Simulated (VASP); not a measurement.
# TcIr (P-6m2) in VASP: further runs

The runs below take TcIr through single point, with r2SCAN.

Program: VASP 6.6.1. These are calculated values, not measurements. Logs are shortened: lines on timing, memory, paths and dates and some standing lists are left out, and cuts for length are marked.

**1. The cell of the first run**

It takes space group P-6m2 (No. 187, hexagonal). Conventional cell: a = 2.740 Å, b = 2.740 Å, c = 4.355 Å, α = 90.00°, β = 90.00°, γ = 120.00°. Tc (site symmetry -6m2) has 6 Ir at 2.69 Å and 6 Tc at 2.74 Å within 3.5 Å. Within 3.5 Å of Ir (site symmetry -6m2) lie 6 Tc at 2.69 Å and 6 Ir at 2.74 Å.

**2. Single point, r2SCAN**

File POSCAR:

```
TcIr
1.0
    2.7399060000      0.0000000000      0.0000000000
   -1.3699530000      2.3728280000      0.0000000000
    0.0000000000      0.0000000000      4.3554610000
Tc Ir
1 1
Direct
    0.3333333333      0.6666666667      0.0000000000
    0.6666666667      0.3333333333      0.5000000000
```

File INCAR.step1:

```
PREC     = Accurate       # precision mode
ENCUT    = 520            # plane-wave cutoff, eV
ISMEAR   = 1              # smearing method
SIGMA    = 0.3            # smearing width, eV
LREAL    = False          # projectors in reciprocal space
LASPH    = True           # aspherical terms in the spheres
NELM     = 100            # most SCF steps
NBANDS   = 18             # bands
GGA      = PE             # functional
ALGO     = Normal         # electronic algorithm
EDIFF    = 1E-4           # SCF threshold, eV
LWAVE    = True           # write WAVECAR
LCHARG   = False          # write CHGCAR
```

File INCAR.step2:

```
PREC     = Accurate       # precision mode
ENCUT    = 520            # plane-wave cutoff, eV
EDIFF    = 1E-7           # SCF threshold, eV
ISMEAR   = 1              # smearing method
SIGMA    = 0.3            # smearing width, eV
LREAL    = False          # projectors in reciprocal space
LASPH    = True           # aspherical terms in the spheres
NELM     = 100            # most SCF steps
ALGO     = Normal         # electronic algorithm
ISIF     = 2              # what is computed and relaxed
LWAVE    = False          # write WAVECAR
LCHARG   = False          # write CHGCAR
METAGGA  = R2SCAN         # meta-GGA
LMIXTAU  = True         
NBANDS   = 18             # bands
ISTART   = 1
```

File KPOINTS:

```
Automatic mesh
0
Gamma
  10 10 5
```

Potentials or basis: VASP PAW PBE potentials, release 64 (Tc_pv, Ir).

Run with:

```sh
> cat potpaw_PBE.64/Tc_pv/POTCAR potpaw_PBE.64/Ir/POTCAR > POTCAR
> cp INCAR.step1 INCAR
> mpirun -np 1 vasp_std > vasp.out
> cp INCAR.step2 INCAR
> mpirun -np 1 vasp_std > vasp.out
```

OUTCAR:

```text
PREC = Accurate
   ENCUT = 520
   EDIFF = 1E-7
   ISMEAR = 1
   LREAL = False
   LASPH = True
   NELM = 100
   ISIF = 2
   METAGGA = R2SCAN
   ISTART = 1

 ion  position               nearest neighbor table
   1  0.333  0.667  0.000-   2 2.69   2 2.69   2 2.69   2 2.69   2 2.69   2 2.69
   2  0.667  0.333  0.500-   1 2.69   1 2.69   1 2.69   1 2.69   1 2.69   1 2.69

  LATTYP: Found a hexagonal cell.
 ALAT       =     2.7399060000
 C/A-ratio  =     1.5896388416

  Lattice vectors:

 A1 = (   2.7399060000,   0.0000000000,   0.0000000000)
 A2 = (  -1.3699530000,   2.3728280000,   0.0000000000)
 A3 = (   0.0000000000,   0.0000000000,   4.3554610000)

Analysis of symmetry for initial positions (statically):
=====================================================================
 Subroutine PRICEL returns:
 Original cell was already a primitive cell.

 Routine SETGRP: Setting up the symmetry group for a
 hexagonal supercell.

 Subroutine GETGRP returns: Found 12 space group operations
 (whereof 12 operations were pure point group operations)
 out of a pool of 24 trial point group operations.

The static configuration has the point symmetry D_3h.

Analysis of symmetry for dynamics (positions and initial velocities):
=====================================================================
 Subroutine PRICEL returns:
 Original cell was already a primitive cell.

 Routine SETGRP: Setting up the symmetry group for a
 hexagonal supercell.

 Subroutine GETGRP returns: Found 12 space group operations
 (whereof 12 operations were pure point group operations)
 out of a pool of 24 trial point group operations.

The dynamic configuration has the point symmetry D_3h.

 Subroutine INISYM returns: Found 12 space group operations
 (whereof 12 operations are pure point group operations),
 and found     1 'primitive' translations

----------------------------------------------------------------------------------------

                                     Primitive cell

  volume of cell :      28.3163

  direct lattice vectors                    reciprocal lattice vectors
     2.739906000  0.000000000  0.000000000     0.364976025  0.210719024  0.000000000
    -1.369953000  2.372828000  0.000000000     0.000000000  0.421438048  0.000000000
     0.000000000  0.000000000  4.355461000     0.000000000  0.000000000  0.229596821

  length of vectors
     2.739906000  2.739905827  4.355461000     0.421438021  0.421438048  0.229596821

  position of ions in fractional coordinates (direct lattice)
     0.333333333  0.666666667  0.000000000
     0.666666667  0.333333333  0.500000000

  ion indices of the primitive-cell ions
   primitive index   ion index
                 1           1
                 2           2

----------------------------------------------------------------------------------------

 KPOINTS: Automatic mesh

Automatic generation of k-mesh.
 Grid dimensions read from file:
 generate k-points for:   10   10    5

 Generating k-lattice:

  Cartesian coordinates                     Fractional coordinates (reciprocal lattice)
     0.036497602  0.021071902  0.000000000     0.100000000  0.000000000  0.000000000
     0.000000000  0.042143805  0.000000000     0.000000000  0.100000000  0.000000000
     0.000000000  0.000000000  0.045919364     0.000000000  0.000000000  0.200000000

  Length of vectors
     0.042143802  0.042143805  0.045919364

  Shift w.r.t. Gamma in fractional coordinates (k-lattice)
     0.000000000  0.000000000  0.000000000

 Subroutine IBZKPT returns following result:
 ===========================================

 Found     42 irreducible k-points:

 Following reciprocal coordinates:
            Coordinates               Weight
  0.000000  0.000000  0.000000      1.000000
  0.100000 -0.000000  0.000000      6.000000
  0.200000 -0.000000  0.000000      6.000000
  0.300000 -0.000000  0.000000      6.000000
  0.400000  0.000000  0.000000      6.000000
  0.500000 -0.000000  0.000000      3.000000
[... 16 lines left out ...]
  0.300000  0.100000  0.200000     24.000000
  0.400000  0.100000  0.200000     24.000000
 [... further k-points ...]
   k-points           NKPTS =     42   k-points in BZ     NKDIM =     42   number of bands    NBANDS=     18
   number of dos      NEDOS =    301   number of ions     NIONS =      2
   total plane-waves  NPLWV =  12800
   dimension x,y,z NGX =    20 NGY =   20 NGZ =   32
   dimension x,y,z NGXF=    40 NGYF=   40 NGZF=   64
   ions per type =               1   1
   NGX,Y,Z   is equivalent  to a cutoff of  12.14, 12.14, 12.21 a.u.
   NGXF,Y,Z  is equivalent  to a cutoff of  24.27, 24.27, 24.43 a.u.
 SYSTEM =  unknown system
   PREC   = accura    normal or accurate (medium, high low for compatibility)
   ISTART =      1    job   : 0-new  1-cont  2-samecut
   ICHARG =      0    charge: 1-file 2-atom 10-const
   ISPIN  =      1    spin polarized calculation?
   LNONCOLLINEAR =      F non collinear calculations
   LSORBIT =      F    spin-orbit coupling
   LASPH  =      T    aspherical Exc in radial PAW
   ENCUT  =  520.0 eV  38.22 Ry    6.18 a.u.   5.09  5.09  8.10*2*pi/ulx,y,z
   NELM   =    100;   NELMIN=  2; NELMDL=  0     # of ELM steps
   EDIFF  = 0.1E-06   stopping-criterion for ELM
   LREAL  =      F    real-space projection
   EDIFFG = 0.1E-05   stopping-criterion for IOM
   NSW    =      0    number of steps for IOM
   IBRION =     -1    ionic relax: 0-MD 1-quasi-New 2-CG
   NFREE  =      0    steps in history (QN), initial steepest desc. (CG)
   ISIF   =      2    stress and relaxation
   ISYM   =      2    0-nonsym 1-usesym 2-fastsym
   POTIM  = 0.5000    time-step for ionic-motion
   TEBEG  =    0.0;   TEEND  =   0.0 temperature during run
   PSTRESS=    0.0 pullay stress
   NELECT =      22.0000    total number of electrons
   NUPDOWN=      -1.0000    fix difference up-down
   EMIN   =  10.00;   EMAX   =-10.00  energy-range for DOS
   EFERMI =   0.00;   METHOD = LEGACY
   ISMEAR =     1;   SIGMA  =   0.30  broadening in eV -4-tet -1-fermi 0-gaus
   EFERMI_NEDOS =   21; number of points for ismear=-14 and -15
   IALGO  =     38    algorithm
   IMIX   =      4    mixing-type and parameters
     AMIX     =   0.40;   BMIX     =  1.00
     AMIX_MAG =   1.60;   BMIX_MAG =  1.00
  volume/ion in A,a.u.               =      14.16        95.54
  Fermi-wavevector in a.u.,A,eV,Ry     =   1.505002  2.844041 30.817613  2.265031
  Thomas-Fermi vector in A             =   2.615908
   LORBIT       =      0    0 simple, 1 ext, 2 COOP (PROOUT), +10 PAW based schemes
   METAGGA = R2SCAN    functional components
   LHFCALC =     F    Hartree Fock is set to
   AEXX    =    0.0000 exact exchange contribution
   IVDW    =     0    specifies the selected vdW correction
   LEPSILON=     F    determine dielectric tensor
   LRPA    =     F    only Hartree local field effects (RPA)
 non-spin polarized calculation
 Methfessel and Paxton  Order N= 1 SIGMA  =   0.30
  energy-cutoff  :      520.00
  volume of cell :       28.32
 maximum number of plane-waves:       776
   NGX = 11   NGY = 11   NGZ = 17

 number of electron      21.9999999 magnetization

 Free energy of the ion-electron system (eV)
  ---------------------------------------------------
  ext. energy  EPLUGINS =         0.00000000
  ---------------------------------------------------
  free energy    TOTEN  =       -78.82299157 eV

  energy without entropy =      -78.82295303  energy(sigma->0) =      -78.82297873

 E-fermi :  11.6709     XC(G=0): -15.2698

 val. band max:       11.6496864774   @ k =   0.4000   0.1000   0.4000
 cond. band min:      11.7220098320   @ k =   0.3000  -0.0000   0.0000
 fundamental gap:      0.0723233546
 Fermi energy:        11.6709348303

 k-point     1 :       0.0000    0.0000    0.0000
  band No.  band energies     occupation
      1     -29.0148      2.00000
      2     -28.3358      2.00000
      3     -28.3358      2.00000
      4       1.3967      2.00000
      5       4.5388      2.00000
      6       8.0552      2.00000
[... 10 lines left out ...]
     17      26.4760      0.00000
     18      28.9998      0.00000

 k-point     2 :       0.1000   -0.0000    0.0000
  band No.  band energies     occupation
      1     -29.0024      2.00000
      2     -28.4361      2.00000
      3     -28.3584      2.00000
      4       1.8023      2.00000
      5       4.8344      2.00000
      6       7.6542      2.00000
[... 10 lines left out ...]
     17      27.1815      0.00000
     18      29.4648      0.00000

 k-point     3 :       0.2000   -0.0000    0.0000
  band No.  band energies     occupation
      1     -28.9695      2.00000
      2     -28.6941      2.00000
      3     -28.4174      2.00000
      4       2.8820      2.00000
      5       5.4224      2.00000
      6       7.1265      2.00000
[... 10 lines left out ...]
     17      27.3852      0.00000
     18      29.3948      0.00000

 k-point     4 :       0.3000   -0.0000    0.0000
  band No.  band energies     occupation
      1     -29.0036      2.00000
      2     -28.9286      2.00000
      3     -28.4896      2.00000
      4       4.0403      2.00000
      5       5.4832      2.00000
      6       6.4509      2.00000
[... 10 lines left out ...]
     17      24.0042      0.00000
     18      27.6182      0.00000

 k-point     5 :       0.4000    0.0000    0.0000
  band No.  band energies     occupation
      1     -29.2470      2.00000
      2     -28.8951      2.00000
      3     -28.5475      2.00000
      4       4.2917      2.00000
      5       5.4888      2.00000
      6       5.5856      2.00000
[... 10 lines left out ...]
     17      22.5628      0.00000
     18      25.2643      0.00000

 k-point     6 :       0.5000   -0.0000    0.0000
  band No.  band energies     occupation
      1     -29.3384      2.00000
      2     -28.8823      2.00000
      3     -28.5694      2.00000
      4       4.2109      2.00000
      5       5.2880      2.00000
      6       5.5014      2.00000
[... 10 lines left out ...]
     17      23.5547      0.00000
     18      24.2767      0.00000

 k-point     7 :       0.1000    0.1000    0.0000
  band No.  band energies     occupation
      1     -28.9797      2.00000
      2     -28.6077      2.00000
      3     -28.4068      2.00000
      4       2.5586      2.00000
      5       5.3229      2.00000
      6       7.1271      2.00000
[... 10 lines left out ...]
     17      27.9605      0.00000
     18      29.7876      0.00000

 k-point     8 :       0.2000    0.1000    0.0000
  band No.  band energies     occupation
      1     -28.9428      2.00000
      2     -28.8733      2.00000
      3     -28.4906      2.00000
      4       3.8044      2.00000
      5       5.7592      2.00000
      6       6.7927      2.00000
[... 10 lines left out ...]
     17      25.7694      0.00000
     18      27.4551      0.00000
[... 229 lines left out ...]
     17      24.1546      0.00000
     18      26.3178      0.00000

 k-point    20 :       0.5000   -0.0000    0.2000
  band No.  band energies     occupation
      1     -29.3353      2.00000
      2     -28.8804      2.00000
      3     -28.5703      2.00000
      4       4.1016      2.00000
      5       4.8988      2.00000
      6       6.4509      2.00000
[... 10 lines left out ...]
     17      23.2847      0.00000
     18      25.4304      0.00000

 k-point    21 :       0.1000    0.1000    0.2000
  band No.  band energies     occupation
      1     -28.9877      2.00000
      2     -28.6068      2.00000
      3     -28.4072      2.00000
      4       2.9071      2.00000
      5       5.5268      2.00000
      6       7.1356      2.00000
[... 10 lines left out ...]
     17      27.5780      0.00000
     18      29.3876      0.00000

 k-point    22 :       0.2000    0.1000    0.2000
  band No.  band energies     occupation
      1     -28.9472      2.00000
      2     -28.8712      2.00000
      3     -28.4911      2.00000
      4       4.0174      2.00000
      5       5.9415      2.00000
      6       6.5667      2.00000
[... 10 lines left out ...]
     17      26.3479      0.00000
     18      27.8743      0.00000

 k-point    23 :       0.3000    0.1000    0.2000
  band No.  band energies     occupation
      1     -29.1287      2.00000
      2     -28.9058      2.00000
      3     -28.5748      2.00000
      4       4.5410      2.00000
      5       5.5940      2.00000
      6       6.2972      2.00000
[... 10 lines left out ...]
     17      24.7523      0.00000
     18      25.9434      0.00000

 k-point    24 :       0.4000    0.1000    0.2000
  band No.  band energies     occupation
      1     -29.2842      2.00000
      2     -28.8804      2.00000
      3     -28.6262      2.00000
      4       4.4104      2.00000
      5       5.1785      2.00000
      6       6.5141      2.00000
[... 10 lines left out ...]
     17      23.9355      0.00000
     18      24.5143      0.00000

 [... further k-points ...]
[... 5 lines left out ...]
  --------------------------------------------------------------------------------------
  -------------------------------------------------------------------------------------
  Total       -0.0924071     -0.0924071     -0.0991918      0.0000000      0.0000000      0.0000000
  in kB       -5.2285344     -5.2285336     -5.6124241      0.0000000      0.0000000      0.0000000
  external PRESSURE =      -5.3564974 kB  Pullay stress =       0.0000000 kB

 VOLUME and BASIS-vectors are now :
 -----------------------------------------------------------------------------
  energy-cutoff  :      520.00
  volume of cell :       28.32
      direct lattice vectors                 reciprocal lattice vectors
     2.739906000  0.000000000  0.000000000     0.364976025  0.210719024  0.000000000
    -1.369953000  2.372828000  0.000000000     0.000000000  0.421438048  0.000000000
     0.000000000  0.000000000  4.355461000     0.000000000  0.000000000  0.229596821

 POSITION                                       TOTAL-FORCE (eV/Angst)
 -----------------------------------------------------------------------------------
     -0.00000      1.58189      0.00000        -0.000000      0.000000      0.000000
      1.36995      0.79094      2.17773         0.000000      0.000000      0.000000
 -----------------------------------------------------------------------------------
    total drift:                               -0.000000     -0.000001     -0.000000

  FREE ENERGIE OF THE ION-ELECTRON SYSTEM (eV)
  ---------------------------------------------------
  free  energy   TOTEN  =       -78.8229915730 eV

  energy  without entropy=      -78.8229530347  energy(sigma->0) =      -78.82297873
```

Run time: 56 s. Hardware: 1 thread of Intel Xeon Platinum 8375C at 2.90GHz (Ice Lake), shared host; peak memory 0.16 GiB.

Results:

| Quantity | Value |
| --- | --- |
| Free energy | -78.8230 eV |
| Pressure | -0.5 GPa |
| Band gap on the k mesh | zero (bands 11 and 12 overlap by 2.76 eV) |

Caveat: so wide a smearing shifts energies and pressures; the PAW data sets were made with another functional, which shifts forces and pressure a little; spin-orbit coupling is left out, which moves the levels of the heavy elements.

(Part 1 of 2 ends here.)
